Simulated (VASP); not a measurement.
# TaSe2 in VASP: band structure with PBE+D3(BJ)

Aim: the band structure of TaSe2 with PBE+D3(BJ).

All numbers are computed with VASP 6.6.1; they aren't measurements. Logs are shortened: lines on timing, memory, paths and dates and some standing lists are left out, and cuts for length are marked.

## 1. Starting point

The cell holds a slab with vacuum, 3 atoms: a = 3.438 Å, b = 3.438 Å, c = 21.331 Å, α = 90.00°, β = 90.00°, γ = 120.00°.

## 2. Band structure, PBE+D3(BJ), collinear spin, ferromagnetic start

INCAR reads:

```
ALGO = Normal
AMIX = 0.2
AMIX_MAG = 0.8
BMIX = 1E-4
BMIX_MAG = 1E-4
DIPOL = 0.5 0.5 0.500
EDIFF = 1E-6
ENCUT = 520
GGA = PE
IDIPOL = 3
ISIF = 2
ISMEAR = 0
ISPIN = 2
IVDW = 12
LASPH = T
LCHARG = F
LDIPOL = T
LMAXMIX = 4
LORBIT = 11
LREAL = F
LVACPOTAV = T
LVHAR = T
LWAVE = F
MAGMOM = 0 0 1
NBANDS = 22
NELM = 150
PREC = Accurate
SIGMA = 0.03
```

KPOINTS reads:

```
k-points
0
Gamma
  12 12 1
```

POSCAR reads:

```
TaSe2                                   
1.0
    3.4383077916     -0.0000000001      0.0000000000
   -1.7191538909      2.9776618929      0.0000000000
    0.0000000000      0.0000000000     21.3311946100
  Se              Ta            
     2     1
Direct
     0.3333333300000021    0.6666666599999971    0.4211642395721498
     0.3333333300000021    0.6666666599999971    0.5788357604278502
     0.6666666699999979    0.3333333400000029    0.5000000000000000
```

KPOINTS_OPT reads:

```
explicit points
67
Reciprocal
 0.0000000000  0.0000000000  0.0000000000 1
 0.0357142900  0.0000000000  0.0000000000 1
 0.0714285700  0.0000000000  0.0000000000 1
 0.1071428600  0.0000000000  0.0000000000 1
 0.1428571400  0.0000000000  0.0000000000 1
 0.1785714300  0.0000000000  0.0000000000 1
 0.2142857100  0.0000000000  0.0000000000 1
 0.2500000000  0.0000000000  0.0000000000 1
 0.2857142900  0.0000000000  0.0000000000 1
 0.3214285700  0.0000000000  0.0000000000 1
 0.3571428600  0.0000000000  0.0000000000 1
 0.3928571400  0.0000000000  0.0000000000 1
 0.4285714300  0.0000000000  0.0000000000 1
 0.4642857100  0.0000000000  0.0000000000 1
 0.5000000000  0.0000000000  0.0000000000 1
 0.4791666700  0.0416666700  0.0000000000 1
 0.4583333300  0.0833333300  0.0000000000 1
 0.4375000000  0.1250000000  0.0000000000 1
 0.4166666700  0.1666666700  0.0000000000 1
 0.3958333300  0.2083333300  0.0000000000 1
 0.3750000000  0.2500000000  0.0000000000 1
 0.3541666700  0.2916666700  0.0000000000 1
 0.3333333300  0.3333333300  0.0000000000 1
 0.3137254900  0.3137254900  0.0000000000 1
 0.2941176500  0.2941176500  0.0000000000 1
 0.2745098000  0.2745098000  0.0000000000 1
 0.2549019600  0.2549019600  0.0000000000 1
 0.2352941200  0.2352941200  0.0000000000 1
 0.2156862700  0.2156862700  0.0000000000 1
 0.1960784300  0.1960784300  0.0000000000 1
 0.1764705900  0.1764705900  0.0000000000 1
 0.1568627500  0.1568627500  0.0000000000 1
 0.1372549000  0.1372549000  0.0000000000 1
 0.1176470600  0.1176470600  0.0000000000 1
 0.0980392200  0.0980392200  0.0000000000 1
 0.0784313700  0.0784313700  0.0000000000 1
 0.0588235300  0.0588235300  0.0000000000 1
 0.0392156900  0.0392156900  0.0000000000 1
 0.0196078400  0.0196078400  0.0000000000 1
 0.0000000000  0.0000000000  0.0000000000 1
 0.0000000000  0.0000000000  0.0000000000 1
 0.0066350400 -0.0033175200  0.0000000000 1
-0.0066350400  0.0033175200  0.0000000000 1
 0.0193522100 -0.0096761100  0.0000000000 1
-0.0193522100  0.0096761100  0.0000000000 1
 0.0000000000  0.0057461200  0.0000000000 1
-0.0000000000 -0.0057461200  0.0000000000 1
 0.0000000000  0.0167595100  0.0000000000 1
-0.0000000000 -0.0167595100  0.0000000000 1
 0.5000000000  0.0000000000  0.0000000000 1
 0.5066350400 -0.0033175200  0.0000000000 1
 0.4933649600  0.0033175200  0.0000000000 1
 0.5193522100 -0.0096761100  0.0000000000 1
 0.4806477900  0.0096761100  0.0000000000 1
 0.5000000000  0.0057461200  0.0000000000 1
 0.5000000000 -0.0057461200  0.0000000000 1
 0.5000000000  0.0167595100  0.0000000000 1
 0.5000000000 -0.0167595100  0.0000000000 1
 0.3333333300  0.3333333300  0.0000000000 1
 0.3399683700  0.3300158100  0.0000000000 1
 0.3266982900  0.3366508500  0.0000000000 1
 0.3526855400  0.3236572200  0.0000000000 1
 0.3139811200  0.3430094400  0.0000000000 1
 0.3333333300  0.3390794500  0.0000000000 1
 0.3333333300  0.3275872100  0.0000000000 1
 0.3333333300  0.3500928400  0.0000000000 1
 0.3333333300  0.3165738200  0.0000000000 1
```

Potentials or basis: VASP PAW PBE potentials, release 64 (Se, Ta_pv).

Started as:

```bash
cat potpaw_PBE.64/Se/POTCAR potpaw_PBE.64/Ta_pv/POTCAR > POTCAR
mpirun -np 1 vasp_std > vasp.out
```

OUTCAR:

```text
AMIX = 0.2
   AMIX_MAG = 0.8
   EDIFF = 1E-6
   ENCUT = 520
   GGA = PE
   ISIF = 2
   ISMEAR = 0
   ISPIN = 2
   IVDW = 12
   LASPH = T
   LORBIT = 11
   LREAL = F
   NELM = 150
   PREC = Accurate
 IVDW          = 12

 ion  position               nearest neighbor table
   1  0.333  0.667  0.421-   3 2.60   3 2.60   3 2.60
   2  0.333  0.667  0.579-   3 2.60   3 2.60   3 2.60
   3  0.667  0.333  0.500-   1 2.60   2 2.60   1 2.60   2 2.60   1 2.60   2 2.60

  LATTYP: Found a hexagonal cell.
 ALAT       =     3.4383077916
 C/A-ratio  =     6.2039805343

  Lattice vectors:

 A1 = (   3.4383077916,  -0.0000000001,   0.0000000000)
 A2 = (  -1.7191538909,   2.9776618929,   0.0000000000)
 A3 = (   0.0000000000,   0.0000000000,  21.3311946100)

Analysis of symmetry for initial positions (statically):
=====================================================================
 Subroutine PRICEL returns:
 Original cell was already a primitive cell.

 Routine SETGRP: Setting up the symmetry group for a
 hexagonal supercell.

 Subroutine GETGRP returns: Found 12 space group operations
 (whereof 12 operations were pure point group operations)
 out of a pool of 24 trial point group operations.

The static configuration has the point symmetry D_3h.

Analysis of symmetry for dynamics (positions and initial velocities):
=====================================================================
 Subroutine PRICEL returns:
 Original cell was already a primitive cell.

 Routine SETGRP: Setting up the symmetry group for a
 hexagonal supercell.

 Subroutine GETGRP returns: Found 12 space group operations
 (whereof 12 operations were pure point group operations)
 out of a pool of 24 trial point group operations.

The dynamic configuration has the point symmetry D_3h.

Analysis of structural, dynamic, and magnetic symmetry:
=====================================================================
 Subroutine PRICEL returns:
 Original cell was already a primitive cell.

 Routine SETGRP: Setting up the symmetry group for a
 hexagonal supercell.

 Subroutine GETGRP returns: Found 12 space group operations
 (whereof 12 operations were pure point group operations)
 out of a pool of 24 trial point group operations.

The overall configuration has the point symmetry D_3h.

 Subroutine INISYM returns: Found 12 space group operations
 (whereof 12 operations are pure point group operations),
 and found     1 'primitive' translations

----------------------------------------------------------------------------------------

                                     Primitive cell

  volume of cell :     218.3913

  direct lattice vectors                    reciprocal lattice vectors
     3.438307792 -0.000000000  0.000000000     0.290840745  0.167916982  0.000000000
    -1.719153891  2.977661893  0.000000000     0.000000000  0.335833965  0.000000000
     0.000000000  0.000000000 21.331194610     0.000000000  0.000000000  0.046879700

  length of vectors
     3.438307792  3.438307789 21.331194610     0.335833965  0.335833965  0.046879700

  position of ions in fractional coordinates (direct lattice)
     0.333333330  0.666666660  0.421164240
     0.333333330  0.666666660  0.578835760
     0.666666670  0.333333340  0.500000000

  ion indices of the primitive-cell ions
   primitive index   ion index
                 1           1
                 2           2
                 3           3

----------------------------------------------------------------------------------------

 KPOINTS: k-points

Automatic generation of k-mesh.
 Grid dimensions read from file:
 generate k-points for:   12   12    1
[... 38 lines left out ...]
  0.333333  0.250000  0.000000     12.000000
  0.333333  0.333333  0.000000      2.000000
   k-points           NKPTS =     19   k-points in BZ     NKDIM =     19   number of bands    NBANDS=     22
   number of dos      NEDOS =    301   number of ions     NIONS =      3
   total plane-waves  NPLWV = 125440
   dimension x,y,z NGX =    28 NGY =   28 NGZ =  160
   dimension x,y,z NGXF=    56 NGYF=   56 NGZF=  320
   ions per type =               2   1
   NGX,Y,Z   is equivalent  to a cutoff of  13.54, 13.54, 12.47 a.u.
   NGXF,Y,Z  is equivalent  to a cutoff of  27.08, 27.08, 24.94 a.u.
 SYSTEM =  unknown system
   PREC   = accura    normal or accurate (medium, high low for compatibility)
   ISTART =      0    job   : 0-new  1-cont  2-samecut
   ICHARG =      2    charge: 1-file 2-atom 10-const
   ISPIN  =      2    spin polarized calculation?
   LNONCOLLINEAR =      F non collinear calculations
   LSORBIT =      F    spin-orbit coupling
   LASPH  =      T    aspherical Exc in radial PAW
   ENCUT  =  520.0 eV  38.22 Ry    6.18 a.u.   6.39  6.39 39.66*2*pi/ulx,y,z
   NELM   =    150;   NELMIN=  2; NELMDL= -5     # of ELM steps
   EDIFF  = 0.1E-05   stopping-criterion for ELM
   LREAL  =      F    real-space projection
   EDIFFG = 0.1E-04   stopping-criterion for IOM
   NSW    =      0    number of steps for IOM
   IBRION =     -1    ionic relax: 0-MD 1-quasi-New 2-CG
   NFREE  =      0    steps in history (QN), initial steepest desc. (CG)
   ISIF   =      2    stress and relaxation
   ISYM   =      2    0-nonsym 1-usesym 2-fastsym
   POTIM  = 0.5000    time-step for ionic-motion
   TEBEG  =    0.0;   TEEND  =   0.0 temperature during run
   PSTRESS=    0.0 pullay stress
   NELECT =      23.0000    total number of electrons
   NUPDOWN=      -1.0000    fix difference up-down
   EMIN   =  10.00;   EMAX   =-10.00  energy-range for DOS
   EFERMI =   0.00;   METHOD = LEGACY
   ISMEAR =     0;   SIGMA  =   0.03  broadening in eV -4-tet -1-fermi 0-gaus
   EFERMI_NEDOS =   21; number of points for ismear=-14 and -15
   IALGO  =     38    algorithm
   IMIX   =      4    mixing-type and parameters
     AMIX     =   0.20;   BMIX     =  0.00
     AMIX_MAG =   0.80;   BMIX_MAG =  0.00
  volume/ion in A,a.u.               =      72.80       491.26
  Fermi-wavevector in a.u.,A,eV,Ry     =   0.773106  1.460958  8.132104  0.597693
  Thomas-Fermi vector in A             =   1.874880
   LORBIT       =     11    0 simple, 1 ext, 2 COOP (PROOUT), +10 PAW based schemes
   GGA     = PE    functional components
   LHFCALC =     F    Hartree Fock is set to
   AEXX    =    0.0000 exact exchange contribution
   IVDW    =    12    specifies the selected vdW correction
   LEPSILON=     F    determine dielectric tensor
   LRPA    =     F    only Hartree local field effects (RPA)
 spin polarized calculation
 Gauss-broadening in eV      SIGMA  =   0.03
  energy-cutoff  :      520.00
  volume of cell :      218.39
 maximum number of plane-waves:      5927
 NGX is ok and might be reduce to    28
   NGX = 13   NGY = 13   NGZ = 79

 number of electron      22.9999999 magnetization       0.0211849

 number of electron      22.9999999 magnetization      -0.0069846

 dipolmoment           0.000000      0.000000     -0.000000 electrons x Angstroem

 Free energy of the ion-electron system (eV)
  ---------------------------------------------------
  ext. energy  EPLUGINS =         0.00000000
  ---------------------------------------------------
  free energy    TOTEN  =       -21.24779250 eV

  energy without entropy =      -21.24646132  energy(sigma->0) =      -21.24712691

 E-fermi :  -2.5540     XC(G=0):  -3.5931

 val. band max:       -2.5716313437   @ k =   0.2500   0.1667   0.0000
 cond. band min:      -2.4240381288   @ k =   0.3333   0.1667   0.0000
 fundamental gap:      0.1475932149
 Fermi energy:        -2.5540027992

 spin component 1

 k-point     1 :       0.0000    0.0000    0.0000
  band No.  band energies     occupation
      1     -37.1230      1.00000
      2     -37.0534      1.00000
      3     -37.0534      1.00000
      4     -16.5722      1.00000
      5     -15.3766      1.00000
      6      -7.9975      1.00000
[... 464 lines left out ...]
     21       7.5242      0.00000
     22       7.8820      0.00000
 Fermi energy:        -2.5540027992

 spin component 2

 k-point     1 :       0.0000    0.0000    0.0000
  band No.  band energies     occupation
      1     -37.1252      1.00000
      2     -37.0563      1.00000
      3     -37.0563      1.00000
      4     -16.5729      1.00000
      5     -15.3770      1.00000
      6      -8.0001      1.00000
[... 464 lines left out ...]
     21       7.5240      0.00000
     22       7.8821      0.00000

------------------------ aborting loop because EDIFF is reached ----------------------------------------

 Edisp (eV)   -0.94434

 E8    (eV) :    -0.4535

  FORCE on cell =-STRESS in cart. coord.  units (eV):
  Direction    XX          YY          ZZ          XY          YZ          ZX
  --------------------------------------------------------------------------------------
  -------------------------------------------------------------------------------------
  Total      -0.00193    -0.00193    -0.02149    -0.00000     0.00000    -0.00000
  in kB      -0.01417    -0.01417    -0.15768    -0.00000     0.00000    -0.00000
  external pressure =       -0.06 kB  Pullay stress =        0.00 kB

 VOLUME and BASIS-vectors are now :
 -----------------------------------------------------------------------------
  energy-cutoff  :      520.00
  volume of cell :      218.39
      direct lattice vectors                 reciprocal lattice vectors
     3.438307792 -0.000000000  0.000000000     0.290840745  0.167916982  0.000000000
    -1.719153891  2.977661893  0.000000000     0.000000000  0.335833965  0.000000000
     0.000000000  0.000000000 21.331194610     0.000000000  0.000000000  0.046879700

 POSITION                                       TOTAL-FORCE (eV/Angst)
 -----------------------------------------------------------------------------------
      0.00000      1.98511      8.98394         0.000000     -0.000000     -0.001185
      0.00000      1.98511     12.34726         0.000000     -0.000000      0.001185
      1.71915      0.99255     10.66560        -0.000000      0.000000      0.000000
 -----------------------------------------------------------------------------------
    total drift:                                0.000000      0.000008      0.000000

  FREE ENERGIE OF THE ION-ELECTRON SYSTEM (eV)
  ---------------------------------------------------
  free  energy   TOTEN  =       -22.1921345211 eV

  energy  without entropy=      -22.1908033368  energy(sigma->0) =      -22.19146893

 vacuum level on the upper side and lower side of the slab         2.841         2.841

 total charge

# of ion       s       p       d       tot
------------------------------------------
    1        1.469   2.373   0.052   3.894
    2        1.469   2.373   0.052   3.894
    3        0.289   6.181   2.286   8.757
--------------------------------------------------
tot          3.227  10.928   2.390  16.545

 magnetization (x)

# of ion       s       p       d       tot
------------------------------------------
    1       -0.000  -0.000  -0.000  -0.000
    2       -0.000  -0.000  -0.000  -0.000
    3       -0.000  -0.000  -0.004  -0.004
--------------------------------------------------
tot         -0.000  -0.000  -0.004  -0.005
```

Run time: 11 min. Hardware: 1 thread of Intel Xeon Platinum 8488C (Sapphire Rapids), shared host; peak memory 0.52 GiB.

What came out:

```
Free energy                                           : -22.1921 eV
Band gap along the path                               : none (metal or under the smearing width)
Net moment                                            : -0.01 μB per cell
Valence electrons inside the program's atomic spheres : Se 3.89; Ta 8.76
Dispersion energy per atom                            : -0.315 eV
Work function of the upper face                       : 5.39 eV
Work function of the lower face                       : 5.39 eV
```

Levels at points of the mesh, in eV from the Fermi level:
Spin up:
```csv
k point,band 9,band 10,band 11,band 12,band 13,band 14
"(0.00, 0.00, 0.00)",-1.59,-0.77,-0.77,0.68,3.29,3.29
"(0.50, 0.00, 0.00)",-2.43,-1.54,-0.82,-0.33,3.25,3.57
```
Spin down:
```
           k point  band 7  band 8  band 9  band 10  band 11  band 12  band 13  band 14  band 15  band 16
(0.00, 0.00, 0.00)   -1.84   -1.84   -1.59    -0.77    -0.77     0.68     3.29     3.29     3.38     3.38
(0.50, 0.00, 0.00)   -4.32   -3.57   -2.43    -1.54    -0.82    -0.33     3.24     3.57     4.15     4.72
```

Caveat: spin-orbit coupling is left out, which moves the levels of the heavy elements.
